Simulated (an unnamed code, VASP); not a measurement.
# TiO2: VASP beside the unnamed code, part 2 of 2

Aim: how closely do two programs agree when they are given the same cell, functional and k mesh? The structure shown is the end of the unnamed-code relaxation below.

VASP 6.6.1 and the unnamed code.

So far. Step 3 (VASP: single point, PBEsol, pair 1): The run ends at a pressure of 5.75 GPa, with forces up to 0.011 eV/Å.

### Step 6. VASP: single point, PBEsol, pair 2

Level of this step: PBEsol, no spin polarisation; plane waves and PAW (Ti_sv, O) (VASP).

The same cell, functional, mesh and smearing now go to VASP, with its own data sets.

Contents of INCAR:

```
SYSTEM = TiO2
PREC = Accurate
ENCUT = 600
EDIFF = 1E-06
NELM = 120
ISMEAR = -1
SIGMA = 0.02
LREAL = .FALSE.
ALGO = Normal
GGA = PS
NBANDS = 30
LASPH = .TRUE.
LORBIT = 11
LWAVE = .FALSE.
LCHARG = .FALSE.
ISIF = 2
GGA_COMPAT = .FALSE.
EFERMI = MIDGAP
KPAR = 2
```

Contents of POSCAR:

```
TiO2
1.0
    4.4535765200      0.0000000000      0.0000000000
    0.0000000000      4.4535765200      0.0000000000
    0.0000000000      0.0000000000      3.0050731611
Ti O
2 4
Direct
    0.0000000000      0.0000000000      0.0000000000
    0.5000000000      0.5000000000      0.5000000000
    0.3039862483      0.3039862483      0.0000000000
    0.1960137517      0.8039862483      0.5000000000
    0.6960137517      0.6960137517      0.0000000000
    0.8039862483      0.1960137517      0.5000000000
```

Contents of KPOINTS:

```
Automatic mesh
0
Gamma
6 6 9
0 0 0
```

PAW data sets: Ti_sv and O (PBE family, release 64).

Command:

```
$ mpirun -np 2 vasp_std
```

Numbers of over 12 decimals in the logs are rounded to 6 here.

The log of the run:

```text
[banner, memory and clock lines left out]
running    2 mpi-ranks, on    1 nodes
[...]
[... a notice as in an earlier step ...]

 LDA part: xc-table for (Slater+PW92), standard interpolation
 POSCAR, INCAR and KPOINTS ok, starting setup
[...]
entering main loop
       N       E                     dE             d eps       ncg     rms          rms(c)
DAV:   1     0.705238035342E+03    0.70524E+03   -0.27016E+04  3000   0.210E+03
DAV:   2     0.509191161364E+02   -0.65432E+03   -0.62259E+03  3148   0.587E+02
DAV:   3    -0.669411322042E+02   -0.11786E+03   -0.11520E+03  4614   0.216E+02
DAV:   4    -0.721929123241E+02   -0.52518E+01   -0.52437E+01  4014   0.472E+01
[...]
DAV:  13    -0.559601085364E+02    0.18328E-03   -0.63207E-04  3678   0.249E-01    0.297E-02
DAV:  14    -0.559601069267E+02    0.16097E-05   -0.34492E-05  4202   0.539E-02    0.119E-02
DAV:  15    -0.559601073370E+02   -0.41030E-06   -0.32523E-06  3086   0.144E-02
   1 F= -.55960107E+02 E0= -.55960107E+02  d E =-.346299E-22
```

From OUTCAR (step 6):

```text
  Total        4.6848631      4.6848631      0.2235819      0.0000000      0.0000000      0.0000000
  in kB      125.9315636    125.9315636      6.0099973      0.0000000      0.0000000      0.0000000
  external PRESSURE =      85.9577081 kB  Pullay stress =       0.0000000 kB

 POSITION                                       TOTAL-FORCE (eV/Angst)
 -----------------------------------------------------------------------------------
      0.00000      0.00000      0.00000         0.000000      0.000000     -0.000000
      2.22679      2.22679      1.50254         0.000000      0.000000     -0.000000
      1.35383      1.35383      0.00000        -0.005110     -0.005110     -0.000000
      0.87296      3.58061      1.50254         0.005110     -0.005110     -0.000000
      3.09975      3.09975      0.00000         0.005110      0.005110      0.000000
      3.58061      0.87296      1.50254        -0.005110      0.005110      0.000000
 -----------------------------------------------------------------------------------
    total drift:                               -0.000000      0.000000      0.000000

  FREE ENERGIE OF THE ION-ELECTRON SYSTEM (eV)
  ---------------------------------------------------
  free  energy   TOTEN  =       -55.9601073370 eV

  energy  without entropy=      -55.9601073370  energy(sigma->0) =      -55.96010734

[... 1 part as in an earlier step ...]

[... 2 further parts left out ...]
[key lines of the parts left out:]
E-fermi :   6.2798
```

The run ends at a pressure of 8.60 GPa, with forces up to 0.0072 eV/Å.

### Step 7. Side by side

The two programs side by side:

| quantity | unnamed code | VASP | difference |
| --- | --- | --- | --- |
| pressure (GPa) | 8.14 | 8.60 | -0.46 |
| gap on the k mesh (eV) | 1.899 | 1.862 | +0.037 |

The largest component of a force difference here is 5 meV/Å. A gap on the mesh is an upper bound, since the band edges may lie between its points.

### Step 8. The unnamed code: relaxation, PBEsol

This run makes the geometry at which the two programs are then compared. The cell compared in this pair holds 61.14 Å³, against 59.60 Å³ for the pair before.

The structure compared here is the end of the unnamed-code relaxation.

Contents of input.yaml:

```yaml
crystal:
  lattice:
    - [4.54540284, 0.0, 0.0]
    - [0.0, 4.54540284, 0.0]
    - [0.0, 0.0, 2.956851296]
  atoms:
    - { symbol: Ti, position: [0.0, 0.0, 0.0] }
    - { symbol: Ti, position: [0.5, 0.5, 0.5] }
    - { symbol: O, position: [0.3044005, 0.3044005, 0.0] }
    - { symbol: O, position: [0.1955995, 0.8044005, 0.5] }
    - { symbol: O, position: [0.6955995, 0.6955995, 0.0] }
    - { symbol: O, position: [0.8044005, 0.1955995, 0.5] }
kpoints:
  mp_grid: { grid: [6, 6, 9] }
scf:
  occupations: { method: fermi_dirac, width: 0.02 }
hamiltonian:
  xc: pbesol
  pseudopotentials: { kind: paw, paw: { folder: soft_1 }, xc_functional: pbe }
basis:
  ecutwfc: 600
output:
  forces: true
  stress: true
relax:
  f_tol: 0.005
  max_steps: 70
  cell: { stress_tol: 0.02, p_target: 0, fix: [a, b, alpha, beta, gamma] }
```

Command:

```
$ dft run input.yaml --threads 4 --pin off --max-ram 10240MiB --backend cpu --events-out ev --progress --plain --runs-dir out
```

The log of the run:

```text
[...]
Crystal: 6 atoms, lattice volume = 61.091 Å³
Basis set: ecut = 600 eV, 2007 PW (Γ), exchange–correlation on 80×80×48 points (8 copies of the dense FFT grid, shifted against one another)
Bands: 30, of which v1, the nominal top of the filled ones, is band 24 counted from 1 (23 counted from 0)
Symmetry: 16 space group operations
[...]
k-points: 50 of 324
[...]
cell:  # Å, volume = 61.1399 Å³
    - [4.54540284, 0.0, 0.0]
    - [0.0, 4.54540284, 0.0]
    - [0.0, 0.0, 2.959239]
  atoms:
    - { symbol: Ti, position: [0, 0, 0.0] }
    - { symbol: Ti, position: [0.5, 0.5, 0.5] }
    - { symbol: O, position: [0.304094, 0.304094, 0.0] }
    - { symbol: O, position: [0.195906, 0.804094, 0.5] }
    - { symbol: O, position: [0.695906, 0.695906, 0.0] }
    - { symbol: O, position: [0.804094, 0.195906, 0.5] }
[key lines of the parts left out:]
SCF converged after 9 iterations
Free energy (F): -7199.629863 eV
Fermi energy:    10.222802 eV
P = ⅓ Tr σ = 2.5598 GPa (25.598 kbar)
```

Together with a second run for the bands (not shown), it took 14 s on 4 threads of Arm Neoverse V1, shared host.

### Step 9. VASP: single point, PBEsol, pair 3

The same cell, functional, mesh and smearing now go to VASP, with its own data sets.

INCAR is that of step 6.

Contents of POSCAR:

```
TiO2
1.0
    4.5454028400      0.0000000000      0.0000000000
    0.0000000000      4.5454028400      0.0000000000
    0.0000000000      0.0000000000      2.9592392628
Ti O
2 4
Direct
    0.0000000000      0.0000000000      0.0000000000
    0.5000000000      0.5000000000      0.5000000000
    0.3040942368      0.3040942368      0.0000000000
    0.1959057632      0.8040942368      0.5000000000
    0.6959057632      0.6959057632      0.0000000000
    0.8040942368      0.1959057632      0.5000000000
```

KPOINTS is that of step 6.

Command:

```
$ mpirun -np 2 vasp_std
```

The log of the run:

```text
[... set-up lines as in an earlier step ...]
 entering main loop
       N       E                     dE             d eps       ncg     rms          rms(c)
DAV:   1     0.703486554757E+03    0.70349E+03   -0.26868E+04  3000   0.209E+03
DAV:   2     0.495188711363E+02   -0.65397E+03   -0.62102E+03  3174   0.587E+02
DAV:   3    -0.669544302135E+02   -0.11647E+03   -0.11288E+03  4532   0.215E+02
DAV:   4    -0.723258383624E+02   -0.53714E+01   -0.53643E+01  4110   0.476E+01
[...]
DAV:  13    -0.560887041830E+02    0.21448E-03   -0.75253E-04  3646   0.269E-01    0.304E-02
DAV:  14    -0.560887033510E+02    0.83203E-06   -0.39573E-05  3760   0.566E-02    0.116E-02
DAV:  15    -0.560887038648E+02   -0.51373E-06   -0.41963E-06  3176   0.149E-02
   1 F= -.56088704E+02 E0= -.56088704E+02  d E =-.923911E-22
```

Hardware: 2 MPI ranks of Intel Xeon Platinum 8488C (Sapphire Rapids), shared host.

OUTCAR, selected parts (step 9):

```text
  Total        1.6050329      1.6050329      0.2351528      0.0000000      0.0000000      0.0000000
  in kB       42.0600389     42.0600389      6.1622028      0.0000000      0.0000000      0.0000000
  external PRESSURE =      30.0940936 kB  Pullay stress =       0.0000000 kB

 POSITION                                       TOTAL-FORCE (eV/Angst)
 -----------------------------------------------------------------------------------
      0.00000      0.00000      0.00000         0.000000     -0.000000      0.000000
      2.27270      2.27270      1.47962         0.000000     -0.000000      0.000000
      1.38223      1.38223      0.00000        -0.011283     -0.011283     -0.000000
      0.89047      3.65493      1.47962         0.011283     -0.011283     -0.000000
      3.16317      3.16317      0.00000         0.011283      0.011283      0.000000
      3.65493      0.89047      1.47962        -0.011283      0.011283      0.000000
 -----------------------------------------------------------------------------------
    total drift:                               -0.000000      0.000000      0.000000

  FREE ENERGIE OF THE ION-ELECTRON SYSTEM (eV)
  ---------------------------------------------------
  free  energy   TOTEN  =       -56.0887038648 eV

  energy  without entropy=      -56.0887038648  energy(sigma->0) =      -56.08870386

[... 1 part as in an earlier step ...]

[... 2 further parts left out ...]
[key lines of the parts left out:]
E-fermi :   5.9161
```

The run ends at a pressure of 3.01 GPa, with forces up to 0.016 eV/Å.

### Step 10. Comparison

Both answers:

| quantity | unnamed code | VASP | difference |
| --- | --- | --- | --- |
| pressure (GPa) | 2.56 | 3.01 | -0.45 |
| gap on the k mesh (eV) | 1.867 | 1.833 | +0.033 |

The largest component of a force difference here is 11 meV/Å. A gap on the mesh is an upper bound, since the band edges may lie between its points.

### Step 11. Results

```json
{"difference in gap on the k mesh (single point, PBEsol, pair 1)": "0.035 eV", "difference in gap on the k mesh (single point, PBEsol, pair 2)": "0.037 eV", "difference in gap on the k mesh (single point, PBEsol, pair 3)": "0.033 eV", "r.m.s. force difference (single point, PBEsol, pair 3)": "7.4 meV/Å"}
```

The r.m.s. force difference is 7.4 meV/Å (single point, PBEsol, pair 3), within the 12 meV/Å picked in this series as the mark of a large difference. 3 further pairs of this series are not shown here. How closely two codes agree says nothing of how well the functional describes the real material.

[Lines on the potential files, build, host, timing and source positions are cut from VASP's logs without a mark.]

[Logs are printed without paths, hosts, clocks, repeated set-up lines and the standing remarks that a program may print on its own settings, such as how far it seeks lower states.]

[Hosts, paths, dates, database ids (printed as entryN), source tags and the programs' standing remarks are cut or masked in the printed files.]

[VASP runs that did not converge can be left out without a line of their own.]
